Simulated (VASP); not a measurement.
# Shielding tensors and field gradients of CaCl2, part 2 of 3

What are the shielding tensors of CaCl2? The cell is of the fluorite type, one of the forms listed for this formula. The start is a computed cell from the Materials Project.

VASP 6.6.1, plane waves and PAW; the level of theory is named at each step.

So far. Step 2 (Ground state): The cell has a gap of 4.75 eV on this mesh and a pressure of -3.4 GPa, which holds the misfit of the given cell and coordinates with this functional, and any error of cutoff, mesh and data sets.

## 3. Shielding tensors

This step: chemical shifts by linear response (GIPAW), LDA; plane waves and PAW (Ca_sv, Cl) (VASP 6.6.1).

LCHIMAG computes the induced currents by linear response. It needs tightly converged orbitals and a cutoff well above the default; LEFG adds the field gradients at no cost.

Contents of INCAR:

```
SYSTEM = CaCl2
PREC = Accurate
ENCUT = 380
EDIFF = 1E-09
NELM = 100
ISMEAR = 0
SIGMA = 0.01
LREAL = .FALSE.
ALGO = Normal
GGA = CA
NBANDS = 18
LWAVE = .FALSE.
LCHARG = .FALSE.
KPAR = 2
LCHIMAG = .TRUE.
LEFG = .TRUE.
DQ = 0.001
ICHIBARE = 1
LNMR_SYM_RED = .TRUE.
```

Contents of POSCAR:

```
CaCl2
1.0
    0.0000000000      3.3549712600      3.3549712600
    3.3549712600      0.0000000000      3.3549712600
    3.3549712600      3.3549712600      0.0000000000
Ca Cl
1 2
Direct
    0.0000000000      0.0000000000      0.0000000000
    0.7500000000      0.7500000000      0.7500000000
    0.2500000000      0.2500000000      0.2500000000
```

Contents of KPOINTS:

```
Automatic mesh
0
Gamma
6 6 6
0 0 0
```

PAW data sets: Ca_sv and Cl (LDA family, release 64).

Run with:

```sh
$ mpirun -np 2 vasp_std
```

Output:

```text
[banner, memory and clock lines left out]
running    2 mpi-ranks, on    1 nodes
 distrk:  each k-point on    1 cores,    2 groups
 distr:  one band on    1 cores,    1 groups

 POSCAR found type information on POSCAR CaCl
 POSCAR found :  2 types and       3 ions
 LDA part: xc-table for (Slater(with rela. corr.)+CA(PZ))
 , standard interpolation
 POSCAR, INCAR and KPOINTS ok, starting setup
 FFT: planning ... GRIDC
 FFT: planning ... GRID_SOFT
 FFT: planning ... GRID
 WAVECAR not read
 entering main loop
       N       E                     dE             d eps       ncg     rms          rms(c)
DAV:   1     0.163919665936E+03    0.16392E+03   -0.97264E+03   576   0.959E+02
DAV:   2    -0.538404762844E+01   -0.16930E+03   -0.16521E+03   758   0.260E+02
DAV:   3    -0.138667985840E+02   -0.84828E+01   -0.84541E+01   694   0.601E+01
DAV:   4    -0.142118923129E+02   -0.34509E+00   -0.34481E+00  1070   0.104E+01
DAV:   5    -0.142134276340E+02   -0.15353E-02   -0.15343E-02   756   0.758E-01    0.512E+00
DAV:   6    -0.139839152423E+02    0.22951E+00   -0.49140E-01   626   0.343E+00    0.329E+00
DAV:   7    -0.139544976563E+02    0.29418E-01   -0.13338E-01   762   0.204E+00    0.129E+00
DAV:   8    -0.139529749329E+02    0.15227E-02   -0.16842E-02   782   0.880E-01    0.144E-01
DAV:   9    -0.139531563669E+02   -0.18143E-03   -0.15065E-03   816   0.242E-01    0.678E-02
DAV:  10    -0.139532733260E+02   -0.11696E-03   -0.19291E-04   828   0.798E-02    0.210E-02
DAV:  11    -0.139532742497E+02   -0.92371E-06   -0.48823E-05   796   0.539E-02    0.841E-03
DAV:  12    -0.139532739879E+02    0.26173E-06   -0.51368E-06   764   0.126E-02    0.348E-03
DAV:  13    -0.139532741264E+02   -0.13846E-06   -0.60105E-07   746   0.612E-03    0.585E-04
DAV:  14    -0.139532741298E+02   -0.34545E-08   -0.20643E-08   824   0.115E-03    0.399E-04
DAV:  15    -0.139532741296E+02    0.29308E-09   -0.29939E-09   826   0.363E-04
ion   1
     0.0000000    -0.0000000     0.0000000    -0.0000000     0.0000000     0.0000000
     0.0000398    -0.0000000     0.0000000    -0.0000000     0.0000000     0.0000000
     0.0000548    -0.0000000     0.0000000    -0.0000000     0.0000000     0.0000000
     0.0000754    -0.0000000     0.0000000    -0.0000000     0.0000000     0.0000000
     0.0001039    -0.0000000     0.0000000    -0.0000000     0.0000000     0.0000000

     0.0000000    -0.0000000     0.0000000    -0.0000000     0.0000000     0.0000000
     0.0000398    -0.0000000     0.0000000    -0.0000000     0.0000000     0.0000000
     0.0000548    -0.0000000     0.0000000    -0.0000000     0.0000000     0.0000000
     0.0000754    -0.0000000     0.0000000    -0.0000000     0.0000000     0.0000000
     0.0001039    -0.0000000     0.0000000    -0.0000000     0.0000000     0.0000000

ion   2
     0.0000000     0.0000000    -0.0000000    -0.0000000    -0.0000000    -0.0000000
     0.0000382     0.0000000    -0.0000000    -0.0000000    -0.0000000    -0.0000000
     0.0000526     0.0000000    -0.0000000    -0.0000000    -0.0000000    -0.0000000
     0.0000724     0.0000000    -0.0000000    -0.0000000    -0.0000000    -0.0000000
     0.0000997     0.0000000    -0.0000000    -0.0000000    -0.0000000    -0.0000000

     0.0000000     0.0000000    -0.0000000    -0.0000000    -0.0000000    -0.0000000
     0.0000382     0.0000000    -0.0000000    -0.0000000    -0.0000000    -0.0000000
     0.0000526     0.0000000    -0.0000000    -0.0000000    -0.0000000    -0.0000000
     0.0000724     0.0000000    -0.0000000    -0.0000000    -0.0000000    -0.0000000
     0.0000997     0.0000000    -0.0000000    -0.0000000    -0.0000000    -0.0000000

ion   3
     0.0000000     0.0000000    -0.0000000    -0.0000000    -0.0000000     0.0000000
     0.0000382     0.0000000    -0.0000000    -0.0000000    -0.0000000     0.0000000
     0.0000526     0.0000000    -0.0000000    -0.0000000    -0.0000000     0.0000000
     0.0000724     0.0000000    -0.0000000    -0.0000000    -0.0000000     0.0000000
     0.0000997     0.0000000    -0.0000000    -0.0000000    -0.0000000     0.0000000

     0.0000000     0.0000000    -0.0000000    -0.0000000    -0.0000000     0.0000000
     0.0000382     0.0000000    -0.0000000    -0.0000000    -0.0000000     0.0000000
     0.0000526     0.0000000    -0.0000000    -0.0000000    -0.0000000     0.0000000
     0.0000724     0.0000000    -0.0000000    -0.0000000    -0.0000000     0.0000000
     0.0000997     0.0000000    -0.0000000    -0.0000000    -0.0000000     0.0000000

   1 F= -.13953274E+02 E0= -.13953274E+02  d E =-.625990E-19
DAV:   1    -0.251278752472E+03   -0.25128E+03    0.00000E+00     0   0.000E+00
DAV:   2    -0.251278752472E+03    0.00000E+00    0.00000E+00     0   0.000E+00
BDIR= 1  IDIR= 2  IQ= -1
DAV:   1    -0.502550116643E+03   -0.50255E+03   -0.19408E-02   746   0.966E-01
DAV:   2    -0.502550228779E+03   -0.11214E-03   -0.11214E-03   702   0.226E-01
DAV:   3    -0.502550231816E+03   -0.30371E-05   -0.30371E-05   944   0.273E-02
DAV:   4    -0.502550231838E+03   -0.22687E-07   -0.22764E-07   746   0.252E-03
DAV:   5    -0.502550231839E+03   -0.10622E-08   -0.99785E-09   868   0.330E-04
       N       E                     dE             d eps       ncg     rms
RMM:   1    -0.787064099083E+02   -0.78706E+02   -0.19400E+02   870   0.873E+01
RMM:   2    -0.819534670265E+02   -0.32471E+01   -0.92408E+00  1110   0.120E+01
RMM:   3    -0.821880689650E+02   -0.23460E+00   -0.62303E-01  1177   0.289E+00
RMM:   4    -0.822039518260E+02   -0.15883E-01   -0.50779E-02  1175   0.661E-01
RMM:   5    -0.822048854222E+02   -0.93360E-03   -0.29747E-03  1188   0.144E-01
RMM:   6    -0.822049593762E+02   -0.73954E-04   -0.24188E-04  1208   0.361E-02
RMM:   7    -0.822049658527E+02   -0.64765E-05   -0.20807E-05  1190   0.961E-03
RMM:   8    -0.822049664057E+02   -0.55291E-06   -0.17234E-06  1142   0.260E-03
RMM:   9    -0.822049664525E+02   -0.46788E-07   -0.16585E-07   952   0.691E-04
RMM:  10    -0.822049664556E+02   -0.31701E-08   -0.93144E-09   753   0.193E-04
RMM:  11    -0.822049664559E+02   -0.27040E-09   -0.86942E-10   642   0.785E-05
BDIR= 1  IDIR= 2  IQ=  0
DAV:   1    -0.502557708509E+03   -0.50256E+03   -0.38341E-10   458   0.132E-04
DAV:   2    -0.502557708509E+03    0.67757E-10   -0.34189E-11   402   0.400E-05
       N       E                     dE             d eps       ncg     rms
RMM:   1    -0.787147998522E+02   -0.78715E+02   -0.19404E+02   870   0.873E+01
RMM:   2    -0.819655806664E+02   -0.32508E+01   -0.92609E+00  1112   0.120E+01
RMM:   3    -0.822006065320E+02   -0.23503E+00   -0.62467E-01  1170   0.289E+00
RMM:   4    -0.822165232987E+02   -0.15917E-01   -0.50847E-02  1159   0.661E-01
[...]
RMM:   1    -0.764712563817E+02   -0.76471E+02   -0.17925E+02   887   0.872E+01
RMM:   2    -0.796496908644E+02   -0.31784E+01   -0.99179E+00  1142   0.123E+01
RMM:   3    -0.799064771160E+02   -0.25679E+00   -0.71072E-01  1186   0.308E+00
RMM:   4    -0.799268793960E+02   -0.20402E-01   -0.70955E-02  1202   0.789E-01
RMM:   5    -0.799281171864E+02   -0.12378E-02   -0.37373E-03  1205   0.174E-01
RMM:   6    -0.799282128559E+02   -0.95669E-04   -0.31294E-04  1229   0.434E-02
RMM:   7    -0.799282199851E+02   -0.71292E-05   -0.25003E-05  1202   0.107E-02
RMM:   8    -0.799282205933E+02   -0.60821E-06   -0.19067E-06  1176   0.287E-03
RMM:   9    -0.799282206437E+02   -0.50430E-07   -0.18901E-07  1010   0.799E-04
RMM:  10    -0.799282206478E+02   -0.40168E-08   -0.10867E-08   814   0.231E-04
RMM:  11    -0.799282206481E+02   -0.35465E-09   -0.13804E-09   675   0.884E-05
BDIR= 3  IDIR= 1  IQ=  0
DAV:   1    -0.502557708509E+03   -0.50256E+03   -0.38402E-10   458   0.132E-04
DAV:   2    -0.502557708509E+03    0.42519E-10   -0.35665E-11   402   0.400E-05
       N       E                     dE             d eps       ncg     rms
RMM:   1    -0.764743009135E+02   -0.76474E+02   -0.17930E+02   889   0.872E+01
RMM:   2    -0.796556496992E+02   -0.31813E+01   -0.99376E+00  1142   0.123E+01
RMM:   3    -0.799126990259E+02   -0.25705E+00   -0.71170E-01  1180   0.308E+00
RMM:   4    -0.799331086712E+02   -0.20410E-01   -0.71041E-02  1187   0.789E-01
RMM:   5    -0.799343499279E+02   -0.12413E-02   -0.37534E-03  1177   0.174E-01
RMM:   6    -0.799344459431E+02   -0.96015E-04   -0.31348E-04  1198   0.434E-02
RMM:   7    -0.799344530640E+02   -0.71209E-05   -0.24982E-05  1162   0.107E-02
RMM:   8    -0.799344536676E+02   -0.60359E-06   -0.18791E-06  1123   0.283E-03
RMM:   9    -0.799344537174E+02   -0.49815E-07   -0.18727E-07   957   0.784E-04
RMM:  10    -0.799344537214E+02   -0.39634E-08   -0.10571E-08   771   0.227E-04
RMM:  11    -0.799344537218E+02   -0.35337E-09   -0.13822E-09   642   0.873E-05
BDIR= 3  IDIR= 1  IQ=  1
DAV:   1    -0.502550892349E+03   -0.50255E+03   -0.20750E-02   722   0.967E-01
DAV:   2    -0.502551013700E+03   -0.12135E-03   -0.12135E-03   704   0.234E-01
DAV:   3    -0.502551017152E+03   -0.34520E-05   -0.34520E-05   946   0.293E-02
DAV:   4    -0.502551017181E+03   -0.29163E-07   -0.29124E-07   740   0.279E-03
DAV:   5    -0.502551017182E+03   -0.11783E-08   -0.11449E-08   878   0.357E-04
DAV:   6    -0.502551017182E+03    0.81627E-10   -0.16028E-10   590   0.571E-05
       N       E                     dE             d eps       ncg     rms
RMM:   1    -0.764765735049E+02   -0.76477E+02   -0.17935E+02   890   0.872E+01
RMM:   2    -0.796607786652E+02   -0.31842E+01   -0.99575E+00  1142   0.123E+01
RMM:   3    -0.799180777985E+02   -0.25730E+00   -0.71277E-01  1186   0.309E+00
RMM:   4    -0.799385008201E+02   -0.20423E-01   -0.71167E-02  1201   0.789E-01
RMM:   5    -0.799397438042E+02   -0.12430E-02   -0.37666E-03  1205   0.175E-01
RMM:   6    -0.799398401345E+02   -0.96330E-04   -0.31460E-04  1228   0.435E-02
RMM:   7    -0.799398473157E+02   -0.71812E-05   -0.25243E-05  1202   0.108E-02
RMM:   8    -0.799398479299E+02   -0.61423E-06   -0.19106E-06  1178   0.287E-03
RMM:   9    -0.799398479807E+02   -0.50767E-07   -0.19122E-07  1010   0.800E-04
RMM:  10    -0.799398479847E+02   -0.40208E-08   -0.10584E-08   810   0.231E-04
RMM:  11    -0.799398479851E+02   -0.38371E-09   -0.15873E-09   675   0.893E-05
BDIR= 3  IDIR= 2  IQ= -1
DAV:   1    -0.502550116643E+03   -0.50255E+03   -0.19408E-02   746   0.966E-01
DAV:   2    -0.502550228779E+03   -0.11214E-03   -0.11214E-03   702   0.226E-01
DAV:   3    -0.502550231816E+03   -0.30371E-05   -0.30371E-05   944   0.273E-02
DAV:   4    -0.502550231838E+03   -0.22696E-07   -0.22764E-07   746   0.252E-03
DAV:   5    -0.502550231839E+03   -0.99760E-09   -0.99776E-09   868   0.330E-04
       N       E                     dE             d eps       ncg     rms
RMM:   1    -0.795142414108E+02   -0.79514E+02   -0.19652E+02   877   0.877E+01
RMM:   2    -0.829710432142E+02   -0.34568E+01   -0.10800E+01  1136   0.126E+01
RMM:   3    -0.832404182330E+02   -0.26938E+00   -0.73264E-01  1164   0.311E+00
RMM:   4    -0.832620893471E+02   -0.21671E-01   -0.76950E-02  1195   0.815E-01
RMM:   5    -0.832634352097E+02   -0.13459E-02   -0.41834E-03  1186   0.179E-01
RMM:   6    -0.832635395789E+02   -0.10437E-03   -0.32960E-04  1221   0.448E-02
RMM:   7    -0.832635472412E+02   -0.76623E-05   -0.26869E-05  1177   0.109E-02
RMM:   8    -0.832635479305E+02   -0.68930E-06   -0.20862E-06  1159   0.298E-03
RMM:   9    -0.832635479876E+02   -0.57097E-07   -0.22983E-07   973   0.808E-04
RMM:  10    -0.832635479915E+02   -0.38623E-08   -0.10313E-08   790   0.227E-04
RMM:  11    -0.832635479918E+02   -0.35159E-09   -0.15441E-09   661   0.869E-05
BDIR= 3  IDIR= 2  IQ=  0
DAV:   1    -0.502557708509E+03   -0.50256E+03   -0.38385E-10   458   0.132E-04
DAV:   2    -0.502557708509E+03   -0.38199E-10   -0.33680E-11   402   0.400E-05
       N       E                     dE             d eps       ncg     rms
RMM:   1    -0.795077667048E+02   -0.79508E+02   -0.19644E+02   876   0.877E+01
RMM:   2    -0.829609261825E+02   -0.34532E+01   -0.10773E+01  1136   0.126E+01
RMM:   3    -0.832298312417E+02   -0.26891E+00   -0.73088E-01  1156   0.311E+00
RMM:   4    -0.832514638119E+02   -0.21633E-01   -0.76702E-02  1180   0.814E-01
RMM:   5    -0.832528054875E+02   -0.13417E-02   -0.41648E-03  1156   0.179E-01
RMM:   6    -0.832529094026E+02   -0.10392E-03   -0.32784E-04  1190   0.446E-02
RMM:   7    -0.832529170139E+02   -0.76113E-05   -0.26637E-05  1143   0.109E-02
RMM:   8    -0.832529176963E+02   -0.68234E-06   -0.20731E-06  1110   0.296E-03
RMM:   9    -0.832529177524E+02   -0.56158E-07   -0.22467E-07   921   0.796E-04
RMM:  10    -0.832529177563E+02   -0.38450E-08   -0.10492E-08   751   0.226E-04
RMM:  11    -0.832529177566E+02   -0.32435E-09   -0.13342E-09   626   0.864E-05
BDIR= 3  IDIR= 2  IQ=  1
DAV:   1    -0.502564923648E+03   -0.50256E+03   -0.19374E-02   746   0.966E-01
DAV:   2    -0.502565035712E+03   -0.11206E-03   -0.11206E-03   688   0.226E-01
DAV:   3    -0.502565038837E+03   -0.31252E-05   -0.31251E-05   952   0.279E-02
DAV:   4    -0.502565038860E+03   -0.22830E-07   -0.22887E-07   740   0.255E-03
DAV:   5    -0.502565038861E+03   -0.93769E-09   -0.95546E-09   876   0.309E-04
       N       E                     dE             d eps       ncg     rms
RMM:   1    -0.795008276043E+02   -0.79501E+02   -0.19636E+02   874   0.877E+01
RMM:   2    -0.829499889967E+02   -0.34492E+01   -0.10745E+01  1136   0.126E+01
RMM:   3    -0.832184057891E+02   -0.26842E+00   -0.72901E-01  1162   0.311E+00
RMM:   4    -0.832399998573E+02   -0.21594E-01   -0.76455E-02  1193   0.814E-01
RMM:   5    -0.832413375885E+02   -0.13377E-02   -0.41467E-03  1186   0.179E-01
RMM:   6    -0.832414412023E+02   -0.10361E-03   -0.32686E-04  1218   0.446E-02
RMM:   7    -0.832414487901E+02   -0.75879E-05   -0.26516E-05  1178   0.109E-02
RMM:   8    -0.832414494711E+02   -0.68092E-06   -0.20780E-06  1148   0.297E-03
RMM:   9    -0.832414495273E+02   -0.56206E-07   -0.22432E-07   976   0.807E-04
RMM:  10    -0.832414495311E+02   -0.38365E-08   -0.10606E-08   791   0.227E-04
RMM:  11    -0.832414495314E+02   -0.32085E-09   -0.13236E-09   666   0.861E-05
       N       E                     dE             d eps       ncg     rms
RLQ:   1    -0.106320199273E+01   -0.10632E+01   -0.18022E+01   898   0.239E+01
RLQ:   2    -0.108150414946E+01   -0.18302E-01   -0.41827E-02   979   0.975E-01
RLQ:   3    -0.108265540401E+01   -0.11513E-02   -0.17496E-03   993   0.149E-01
RLQ:   4    -0.108270308128E+01   -0.47677E-04   -0.11852E-04  1009   0.310E-02
RLQ:   5    -0.108270648913E+01   -0.34079E-05   -0.10219E-05   995   0.773E-03
RLQ:   6    -0.108270670846E+01   -0.21933E-06   -0.70973E-07   927   0.180E-03
RLQ:   7    -0.108270672495E+01   -0.16484E-07   -0.57635E-08   813   0.467E-04
RLQ:   8    -0.108270672626E+01   -0.13138E-08   -0.44359E-09   612   0.139E-04
RLQ:   9    -0.108270672639E+01   -0.13065E-09   -0.54222E-10   516   0.661E-05
```

Elapsed: 91 s, on 2 MPI ranks of Intel Xeon 6975P-C (Granite Rapids), shared host; peak memory 0.39 GiB; 3 min of CPU time.

[end of part 2 of 3]

[Lines on the potential files, build, host, timing and source positions are cut from VASP's logs without a mark.]

[Logs are printed without paths, hosts, clocks, repeated set-up lines and the standing remarks that a program may print on its own settings, such as how far it seeks lower states.]

[Hosts, paths, dates, database ids (printed as entryN), source tags and the programs' standing remarks are cut or masked in the printed files.]
